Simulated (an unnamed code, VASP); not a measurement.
## Li2S: VASP beside the unnamed code

Wanted: the spread between two codes on one cell, functional and k mesh. The cell is taken from a series of VASP runs on this material, whose earlier steps may have relaxed, scaled or displaced it; both programs get it as it stands.

Main program and level: unnamed code; plane waves, with VASP 6.6.1 beside it; relaxation of cell and atoms at PBE and relaxation of cell and atoms at r2SCAN with rVV10.

## (1) Set-up

It takes space group Fm-3m (No. 225, cubic). Conventional cell: a = 5.700 Å, b = 5.700 Å, c = 5.700 Å, α = 90.00°, β = 90.00°, γ = 90.00°. S has 8 Li at 2.47 Å nearest. Li has 4 S at 2.47 Å nearest. Farther neighbours and most contacts between anions are not listed.

Coordinates:

```cif
data_structure
_symmetry_space_group_name_H-M 'Fm-3m'
_symmetry_Int_Tables_number 225
_cell_length_a 5.6998
_cell_length_b 5.6998
_cell_length_c 5.6998
_cell_angle_alpha 90.000
_cell_angle_beta 90.000
_cell_angle_gamma 90.000
_cell_volume 185.17
loop_
_atom_site_label
_atom_site_type_symbol
_atom_site_symmetry_multiplicity
_atom_site_Wyckoff_symbol
_atom_site_fract_x
_atom_site_fract_y
_atom_site_fract_z
_atom_site_occupancy
S1 S 4 a 0.00000 0.00000 0.00000 1
Li1 Li 8 c 0.25000 0.25000 0.75000 1
```

## (2) the unnamed code: relaxation of cell and atoms, PBE

The unnamed code runs on its default PAW (the set named soft_2) files.

The relaxed volume is the usual yardstick between codes: its relative difference is about their pressure difference at one cell divided by the bulk modulus.

File input.yaml:

```yaml
crystal:
  lattice:
    - [0.0, 2.8498865843, 2.8498865843]
    - [2.8498865843, 0.0, 2.8498865843]
    - [2.8498865843, 2.8498865843, 0.0]
  atoms:
    - { symbol: S, position: [0.0, 0.0, 0.0] }
    - { symbol: Li, position: [0.75, 0.75, 0.75] }
    - { symbol: Li, position: [0.25, 0.25, 0.25] }
hamiltonian:
  xc: pbe
  pseudopotentials: { kind: paw }
kpoints:
  mp_grid: { grid: [6, 6, 6] }
scf:
  occupations: { method: gaussian, width: 0.03 }
relax:
  f_tol: 0.01
  max_steps: 60
  cell: { stress_tol: 0.05 }
output:
  forces: true
  stress: true
```

Command:

```bash
dft run input.yaml --threads 4 --pin off --max-ram 9216MiB --backend cpu --events-out ev --progress --plain --runs-dir out
```

Numbers of over 12 decimals in the logs are rounded to 6 here.

Output:

```text
Engine: dft, aarch64-unknown-linux-gnu
Pseudopotentials: kind: paw
Pseudopotential: S, paw, valence charge 6, recommended cutoff 420 eV (normal), S.paw
Pseudopotential: Li, paw, valence charge 3, recommended cutoff 420 eV (normal), Li.paw
Functional definition: PBE
  parameter kappa = 0.804
  parameter beta = 0.066725
  exchange = pbe_x(kappa = kappa, mu = beta*pi^2/3)
  correlation = pbe_c(beta = beta)
Crystal: 3 atoms, lattice volume = 46.293 Å³
Basis set: ecut = 420 eV, 893 PW (Γ), exchange–correlation on 54×54×54 points (8 copies of the dense FFT grid, shifted against one another)
Bands: 10, of which v1, the nominal top of the filled ones, is band 6 counted from 1 (5 counted from 0)
Symmetry: 48 space group operations
Space group: Fm-3m (ITA 225), of the structure as read, at distance tolerance 3.6e-5 Å
k-points: 16 of 216
Non-local potential: S, projectors of the file, l = 0: 2, l = 1: 2, l = 2: 2
Non-local potential: Li, projectors of the file, l = 0: 3, l = 1: 2, l = 2: 1
PAW form: soft (Blöchl's): semilocal exchange-correlation on the pseudo side does not see the compensation charge
PAW one-centre angular grid: S, 110 points (default); XC on 64 Gauss nodes
PAW one-centre angular grid: Li, 110 points (default); XC on 64 Gauss nodes
Initial density: superposition of atomic densities (neutral atoms: chi_scale 0, normalization atom), corrected by the library's trained network
Initial wavefunctions: pseudopotential atomic-orbital guess
Functional: x = pbe(κ = 0.804, μ = 0.219515), c = pbe(β = 0.066725)
SCF iter   1: F=—  HF=-1315.506419 eV  |F-HF|=—  |Δ(HF+E_count)|=         —  Δρ=3.63e-4  dr2=6.82e-5  ethr=1.77e-3  ⟨swp⟩=5.1  Hψ=1003  notcnv=0
preconditioner: auto → none  [insulator: Δε(μ)=3.393 eV  Ē_g=10.919 eV  σ=0.030 eV  W_gap=1.00  n_scr=8 (ndim 8)  ℏωp=15.4 eV  f_vac=0.002  D(μ)=0.00/eV (n_scr^D=0)  ε∞_Penn≈3.0]
SCF iter   2: F=—  HF=-1315.506004 eV  |F-HF|=—  |Δ(HF+E_count)|=   4.14e-4  Δρ=3.56e-4  dr2=9.42e-5  ethr=5.69e-7  ⟨swp⟩=2.2  Hψ=366  notcnv=0
SCF iter   3: F=—  HF=-1315.505991 eV  |F-HF|=—  |Δ(HF+E_count)|=   1.30e-5  Δρ=1.66e-4  dr2=1.80e-5  ethr=5.69e-7  ⟨swp⟩=2.4  Hψ=210  notcnv=0
SCF iter   4: F=—  HF=-1315.506007 eV  |F-HF|=—  |Δ(HF+E_count)|=   1.52e-5  Δρ=6.68e-5  dr2=3.36e-6  ethr=1.50e-7  ⟨swp⟩=2.0  Hψ=224  notcnv=0
SCF iter   5: F=—  HF=-1315.506006 eV  |F-HF|=—  |Δ(HF+E_count)|=   8.46e-7  Δρ=2.99e-5  dr2=6.70e-7  ethr=2.80e-8  ⟨swp⟩=2.0  Hψ=213  notcnv=0
SCF iter   6: F=-1315.506006 eV  HF=-1315.506006 eV  |F-HF|=6.05e-8  |Δ(HF+E_count)|=   1.93e-7  Δρ=1.04e-5  dr2=8.02e-8  ethr=8.33e-10  ⟨swp⟩=2.2  Hψ=550  notcnv=0
SCF 1 converged in 6 iterations: F = -1315.506006 eV  dr2 = 8.02e-8
  greatest PAW one-centre occupation: 1.000 electrons in one spin orbital (limit 2), on the Li atom at site 2 (counted from 0), in its partial waves of l = 0
relax step   1: F+E_penalty+E_count = -1315.50600561 eV  Δ(F+E_penalty+E_count) = +0.000e0 eV  max|allowed force component| = 1.388e-17 eV/Å  Δτ_max = 0.0000 Å  P = +0.130 GPa  Ω = 46.293 Å³  (6 SCF iters, dr2 threshold 1.00e-7 eV, accepted)
[...]
relax step   2: F+E_penalty+E_count = -1315.50605572 eV  Δ(F+E_penalty+E_count) = -5.011e-5 eV  max|allowed force component| = 3.624e-17 eV/Å  Δτ_max = 0.0000 Å  P = +0.047 GPa  Ω = 46.386 Å³  energy of the carried Pulay correction = -1.405e-6 eV  (4 SCF iters, dr2 threshold 4.19e-8 eV, accepted)
[...]
relax step   3: F+E_penalty+E_count = -1315.50605783 eV  Δ(F+E_penalty+E_count) = -2.113e-6 eV  max|allowed force component| = 2.814e-17 eV/Å  Δτ_max = 0.0000 Å  P = +0.047 GPa  Ω = 46.386 Å³  stress off target by 4.69e-2 GPa  SCF on the basis re-selected at this cell (its energy is not comparable with the rows above)  (5 SCF iters)
basis re-selected at this cell: Δ(F+E_penalty+E_count) = -2.113e-6 eV, ΔP = -0.000 GPa vs the last step (what re-selecting the basis moved, of the pressure what is left beyond the Pulay correction that the steps carried, after the strain that the cell walked since its last selection, with what the two solves' SCF thresholds leave and, on support functions, any second-order correction that the steps lacked; it is no m [...]
SCF converged after 5 iterations
Free energy (F): -1315.506058 eV
Harris-Foulkes:  -1315.506058 eV  (|F-HF|=1.36e-12)
Internal energy: -1315.506058 eV  (E = F + TS)
E sigma→0 (E₀):  -1315.506058 eV
Fermi energy:    4.015613 eV
--- Per-component energies (eV) ---
  E_band       = -178.086582
  E_kinetic    = 152.634494
  E_local      = -369.466139  (includes V_loc(G=0)·N_el)
  E_nonlocal   = -38.083978
  E_hartree    = 112.269038
  E_xc         = -120.188011
  E_vxc        = -117.208500  (∫ρ·V_xc dr)
  E_paw        = -642.494186  (= ΣΔE_a)
  E_vpaw       = -30.500591  (= ΣTr[D̂ρ^β])
  E_aug_tail   = 0.000050  (compensation charges beyond the density's cutoff)
  E_ewald      = -410.177327
  E_smearing   = -0.000000  (= −TS)
  E_closure    = 0.000000  (closes the sum)
  Σ components = -1315.506058   (vs F -1315.506058, Δ=0.00e0)
--- Forces (eV/Å), atoms counted from 1 ---
  atom   1  S      0.00000000    -0.00000000    -0.00000000
  atom   2  Li    -0.00000000     0.00000000    -0.00000000
  atom   3  Li     0.00000000    -0.00000000     0.00000000
  max |Σ_I F_I| component: 3.01e-17 eV/Å
--- Stress (GPa, compression-positive) ---
        0.046913      -0.000000      -0.000000
       -0.000000       0.046913      -0.000000
       -0.000000       0.000000       0.046913
  P = ⅓ Tr σ = 0.0469 GPa (0.469 kbar)
--- Relaxed structure (2 steps of the walk, 2 accepted, 1 SCFs on fresh bases) ---
  F+E_penalty+E_count = -1315.50605783 eV   max|allowed force component| = 2.814e-17 eV/Å   (the final SCF, on the basis selected at the relaxed cell)
  cell:  # Å, volume = 46.3862 Å³
    - [0, 2.851803, 2.851803]
    - [2.851803, 0, 2.851803]
    - [2.851803, 2.851803, 0]
  atoms:
    - { symbol: S, position: [0, 0, 0] }
    - { symbol: Li, position: [0.750000, 0.750000, 0.750000] }
    - { symbol: Li, position: [0.25, 0.25, 0.25] }
```

Run time: 0.73 s. Hardware: 4 threads of Arm Neoverse V1, shared host; peak memory 0.29 GiB.

## (3) VASP: relaxation of cell and atoms, PBE

The same cell, functional, mesh and smearing now go to VASP, with its own data sets and cutoff.

Lines of VASP's logs that name or quote its potential files are left out.

File INCAR:

```
SYSTEM = Li2S
PREC = Accurate
ENCUT = 650
EDIFF = 1E-06
NELM = 100
ISMEAR = 0
SIGMA = 0.03
LREAL = .FALSE.
ALGO = Normal
GGA = PE
NBANDS = 12
LORBIT = 11
LWAVE = .FALSE.
LCHARG = .FALSE.
KPAR = 4
IBRION = 2
NSW = 50
ISIF = 3
EDIFFG = -0.006
```

File POSCAR:

```
Li2S
1.0
    0.0000000000      2.8498865843      2.8498865843
    2.8498865843      0.0000000000      2.8498865843
    2.8498865843      2.8498865843      0.0000000000
S Li
1 2
Direct
    0.0000000000      0.0000000000      0.0000000000
    0.7500000000      0.7500000000      0.7500000000
    0.2500000000      0.2500000000      0.2500000000
```

File KPOINTS:

```
Automatic mesh
0
Gamma
6 6 6
0 0 0
```

The projector-augmented-wave data sets are S and Li_sv (PBE family, release 64).

Command:

```bash
mpirun -np 4 vasp_std
```

Output:

```text
[banner, memory and clock lines left out]
running    4 mpi-ranks, on    1 nodes
 distrk:  each k-point on    1 cores,    4 groups
 distr:  one band on    1 cores,    1 groups

 POSCAR found type information on POSCAR S Li
 POSCAR found :  2 types and       3 ions
 LDA part: xc-table for (Slater+PW92), standard interpolation
 POSCAR, INCAR and KPOINTS ok, starting setup
 FFT: planning ... GRIDC
 FFT: planning ... GRID_SOFT
 FFT: planning ... GRID
 WAVECAR not read
 entering main loop
       N       E                     dE             d eps       ncg     rms          rms(c)
DAV:   1     0.447778825004E+02    0.44778E+02   -0.59082E+03   384   0.112E+03
DAV:   2    -0.474393572382E+01   -0.49522E+02   -0.47548E+02   472   0.211E+02
DAV:   3    -0.121172404193E+02   -0.73733E+01   -0.73334E+01   712   0.526E+01
DAV:   4    -0.122927683315E+02   -0.17553E+00   -0.17546E+00   512   0.113E+01
DAV:   5    -0.122989496294E+02   -0.61813E-02   -0.61808E-02   596   0.154E+00    0.387E+00
DAV:   6    -0.119997367316E+02    0.29921E+00   -0.53539E-01   460   0.308E+00    0.290E+00
DAV:   7    -0.119840097923E+02    0.15727E-01   -0.14339E-01   508   0.182E+00    0.177E+00
DAV:   8    -0.119954919714E+02   -0.11482E-01   -0.33111E-02   532   0.106E+00    0.693E-01
DAV:   9    -0.119949993049E+02    0.49267E-03   -0.86466E-04   512   0.189E-01    0.444E-01
DAV:  10    -0.119952439465E+02   -0.24464E-03   -0.18303E-03   412   0.224E-01    0.292E-01
DAV:  11    -0.119951998033E+02    0.44143E-04   -0.14236E-04   544   0.815E-02    0.927E-02
DAV:  12    -0.119952000873E+02   -0.28400E-06   -0.50110E-06   492   0.170E-02
   1 F= -.11995200E+02 E0= -.11995200E+02  d E =-.119952E+02
 curvature:   0.00 expect dE= 0.000E+00 dE for cont linesearch  0.000E+00
 trial: gam= 0.00000 g(F)=  0.168E-46 g(S)=  0.447E-04 ort = 0.000E+00 (trialstep = 0.100E+01)
 search vector abs. value=  0.447E-04
 bond charge predicted
       N       E                     dE             d eps       ncg     rms          rms(c)
DAV:   1    -0.119952807467E+02   -0.80943E-04   -0.11552E-03   408   0.232E-01    0.702E-02
DAV:   2    -0.119952138041E+02    0.66943E-04   -0.20472E-04   540   0.917E-02    0.307E-02
DAV:   3    -0.119952033372E+02    0.10467E-04   -0.31784E-05   444   0.308E-02    0.165E-02
DAV:   4    -0.119952033133E+02    0.23838E-07   -0.15748E-06   404   0.860E-03
   2 F= -.11995203E+02 E0= -.11995203E+02  d E =-.322603E-05
 trial-energy change:   -0.000003  1 .order   -0.000021   -0.000045    0.000002
 step:   0.9611(harm=  0.9611)  dis= 0.00000  next Energy=   -11.995222 (dE=-0.215E-04)
 reached required accuracy - stopping structural energy minimisation
```

OUTCAR, selected parts (step 3):

```text
ion  position               nearest neighbor table
   1  0.000  0.000  0.000-   2 2.47   2 2.47   2 2.47   2 2.47   3 2.47   3 2.47   3 2.47   3 2.47

  LATTYP: Found a face centered cubic cell.
 ALAT       =     5.6997731686

 Subroutine GETGRP returns: Found 48 space group operations
 (whereof 48 operations were pure point group operations)

The static configuration has the point symmetry O_h .

 Found     16 irreducible k-points:

   k-points           NKPTS =     16   k-points in BZ     NKDIM =     16   number of bands    NBANDS=     12

   dimension x,y,z NGX =    36 NGY =   36 NGZ =   36
   dimension x,y,z NGXF=    72 NGYF=   72 NGZF=   72

   ENCUT  =  650.0 eV  47.77 Ry    6.91 a.u.   8.38  8.38  8.38*2*pi/ulx,y,z

   NELECT =      12.0000    total number of electrons

 k-points in reciprocal lattice and weights: Automatic mesh
   0.00000000  0.00000000  0.00000000       0.005
   0.16666667  0.00000000  0.00000000       0.037
   0.33333333  0.00000000  0.00000000       0.037
   0.50000000  0.00000000  0.00000000       0.019
   0.16666667  0.16666667  0.00000000       0.028
   0.33333333  0.16666667  0.00000000       0.111
   0.50000000  0.16666667  0.00000000       0.111
  -0.33333333  0.16666667  0.00000000       0.111
  -0.16666667  0.16666667  0.00000000       0.056
[...]
-0.33333333  0.33333333  0.16666667       0.111
  -0.33333333  0.50000000  0.16666667       0.056

 average (electrostatic) potential at core
       1 -87.8173       2 -61.7708       3 -61.7708

 E-fermi :   1.7308

 k-point     1 :       0.0000    0.0000    0.0000
  band No.  band energies     occupation
    ...
      2     -42.6633      2.00000
      3      -9.5574      2.00000
      4       1.4674      2.00000
      5       1.4674      2.00000
      6       1.4674      2.00000
      7       5.7428      0.00000
      8       7.6969      0.00000
      9       7.6969      0.00000
     10       7.6969      0.00000
     11      12.6479      0.00000
    ...

 k-point     2 :       0.1667    0.0000    0.0000
  band No.  band energies     occupation
    ...
      2     -42.6658      2.00000
      3      -9.4593      2.00000
      4       0.5158      2.00000
      5       1.3209      2.00000
      6       1.3209      2.00000
      7       6.4054      0.00000
      8       8.0704      0.00000
      9       8.0704      0.00000
     10       8.3005      0.00000
     11      11.4174      0.00000
    ...

 k-point     3 :       0.3333    0.0000    0.0000
  band No.  band energies     occupation
    ...
      2     -42.6732      2.00000
      3      -9.2439      2.00000
      4      -0.8446      2.00000
      5       1.0697      2.00000
      6       1.0697      2.00000
      7       7.2158      0.00000
      8       8.2214      0.00000
      9       8.2214      0.00000
     10       9.4193      0.00000
     11      11.8951      0.00000
    ...

  Total        0.0012307      0.0012307      0.0012307      0.0000000      0.0000000     -0.0000000
  in kB        0.0426551      0.0426551      0.0426551      0.0000000      0.0000000     -0.0000000
  external PRESSURE =       0.0426551 kB  Pullay stress =       0.0000000 kB

  energy-cutoff  :      650.00
  volume of cell :       46.22
      direct lattice vectors                 reciprocal lattice vectors
    -0.000000000  2.848491693  2.848491693    -0.175531493  0.175531493  0.175531493
     2.848491693 -0.000000000  2.848491693     0.175531493 -0.175531493  0.175531493
     2.848491693  2.848491693  0.000000000     0.175531493  0.175531493 -0.175531493

 POSITION                                       TOTAL-FORCE (eV/Angst)
 -----------------------------------------------------------------------------------
      2.84849     -0.00000      2.84849         0.000000     -0.000000      0.000000
      4.27274      4.27274      4.27274        -0.000000      0.000000     -0.000000
      1.42425      1.42425      1.42425         0.000000     -0.000000      0.000000
 -----------------------------------------------------------------------------------
    total drift:                                0.000000      0.000000      0.000000

  FREE ENERGIE OF THE ION-ELECTRON SYSTEM (eV)
  ---------------------------------------------------
  free  energy   TOTEN  =       -11.9952033133 eV

  energy  without entropy=      -11.9952033133  energy(sigma->0) =      -11.99520331

 reached required accuracy - stopping structural energy minimisation

 total charge
# of ion       s       p       d       tot
------------------------------------------
    1        1.302   2.492   0.000   3.794
    2        2.021   0.057   0.000   2.079
    3        2.021   0.057   0.000   2.079
--------------------------------------------------
tot          5.345   2.606   0.000   7.951

[... 3 further parts left out ...]
```

CONTCAR:

```
Li2S
   1.00000000000000
    -0.0000000000000000    2.8484916932611575    2.8484916932611575
     2.8484916932611575   -0.0000000000000000    2.8484916932611575
     2.8484916932611575    2.8484916932611575    0.0000000000000000
  S               Li
     1     2
Direct
     0.0000000000000000    1.0000000000000000    0.0000000000000000
     0.7500000000000000    0.7500000000000000    0.7500000000000000
     0.2500000000000000    0.2500000000000000    0.2500000000000000
```

The run keeps the 48 symmetry operations of its start, so it cannot find a distortion of lower symmetry.

## (4) Comparison

Known differences besides the potentials themselves: both relaxations stop at a tolerance, which leaves soft axes loose, and VASP keeps its plane-wave basis; the cutoff is 420 eV in the unnamed code and 650 eV in VASP; VASP leaves aspherical gradient terms in its spheres out (LASPH is not set), the unnamed code keeps them; the unnamed code adds a Pulay correction to the stress that steers its cell, VASP none. Total energies have different zeros and are not compared.

Both answers:

| quantity | unnamed code | VASP | difference |
| --- | --- | --- | --- |
| volume (Å³) | 46.39 | 46.22 | +0.35 % |
| edge a after relaxation, in the typed setting (Å) | 4.033 | 4.028 | +0.12 % |

The walks stopped with 0.05 GPa left in the unnamed code and 0.00 GPa in VASP; each walk ends within a tolerance, so the volume difference is uncertain by about these residues over the bulk modulus, most in soft cells.

(Continued in part 2 of 2.)

[Lines on the potential files, build, host, timing and source positions are cut from VASP's logs without a mark.]

[Logs are printed without paths, hosts, clocks, repeated set-up lines and the standing remarks that a program may print on its own settings, such as how far it seeks lower states.]

[Hosts, paths, dates, database ids (printed as entryN), source tags and the programs' standing remarks are cut or masked in the printed files.]
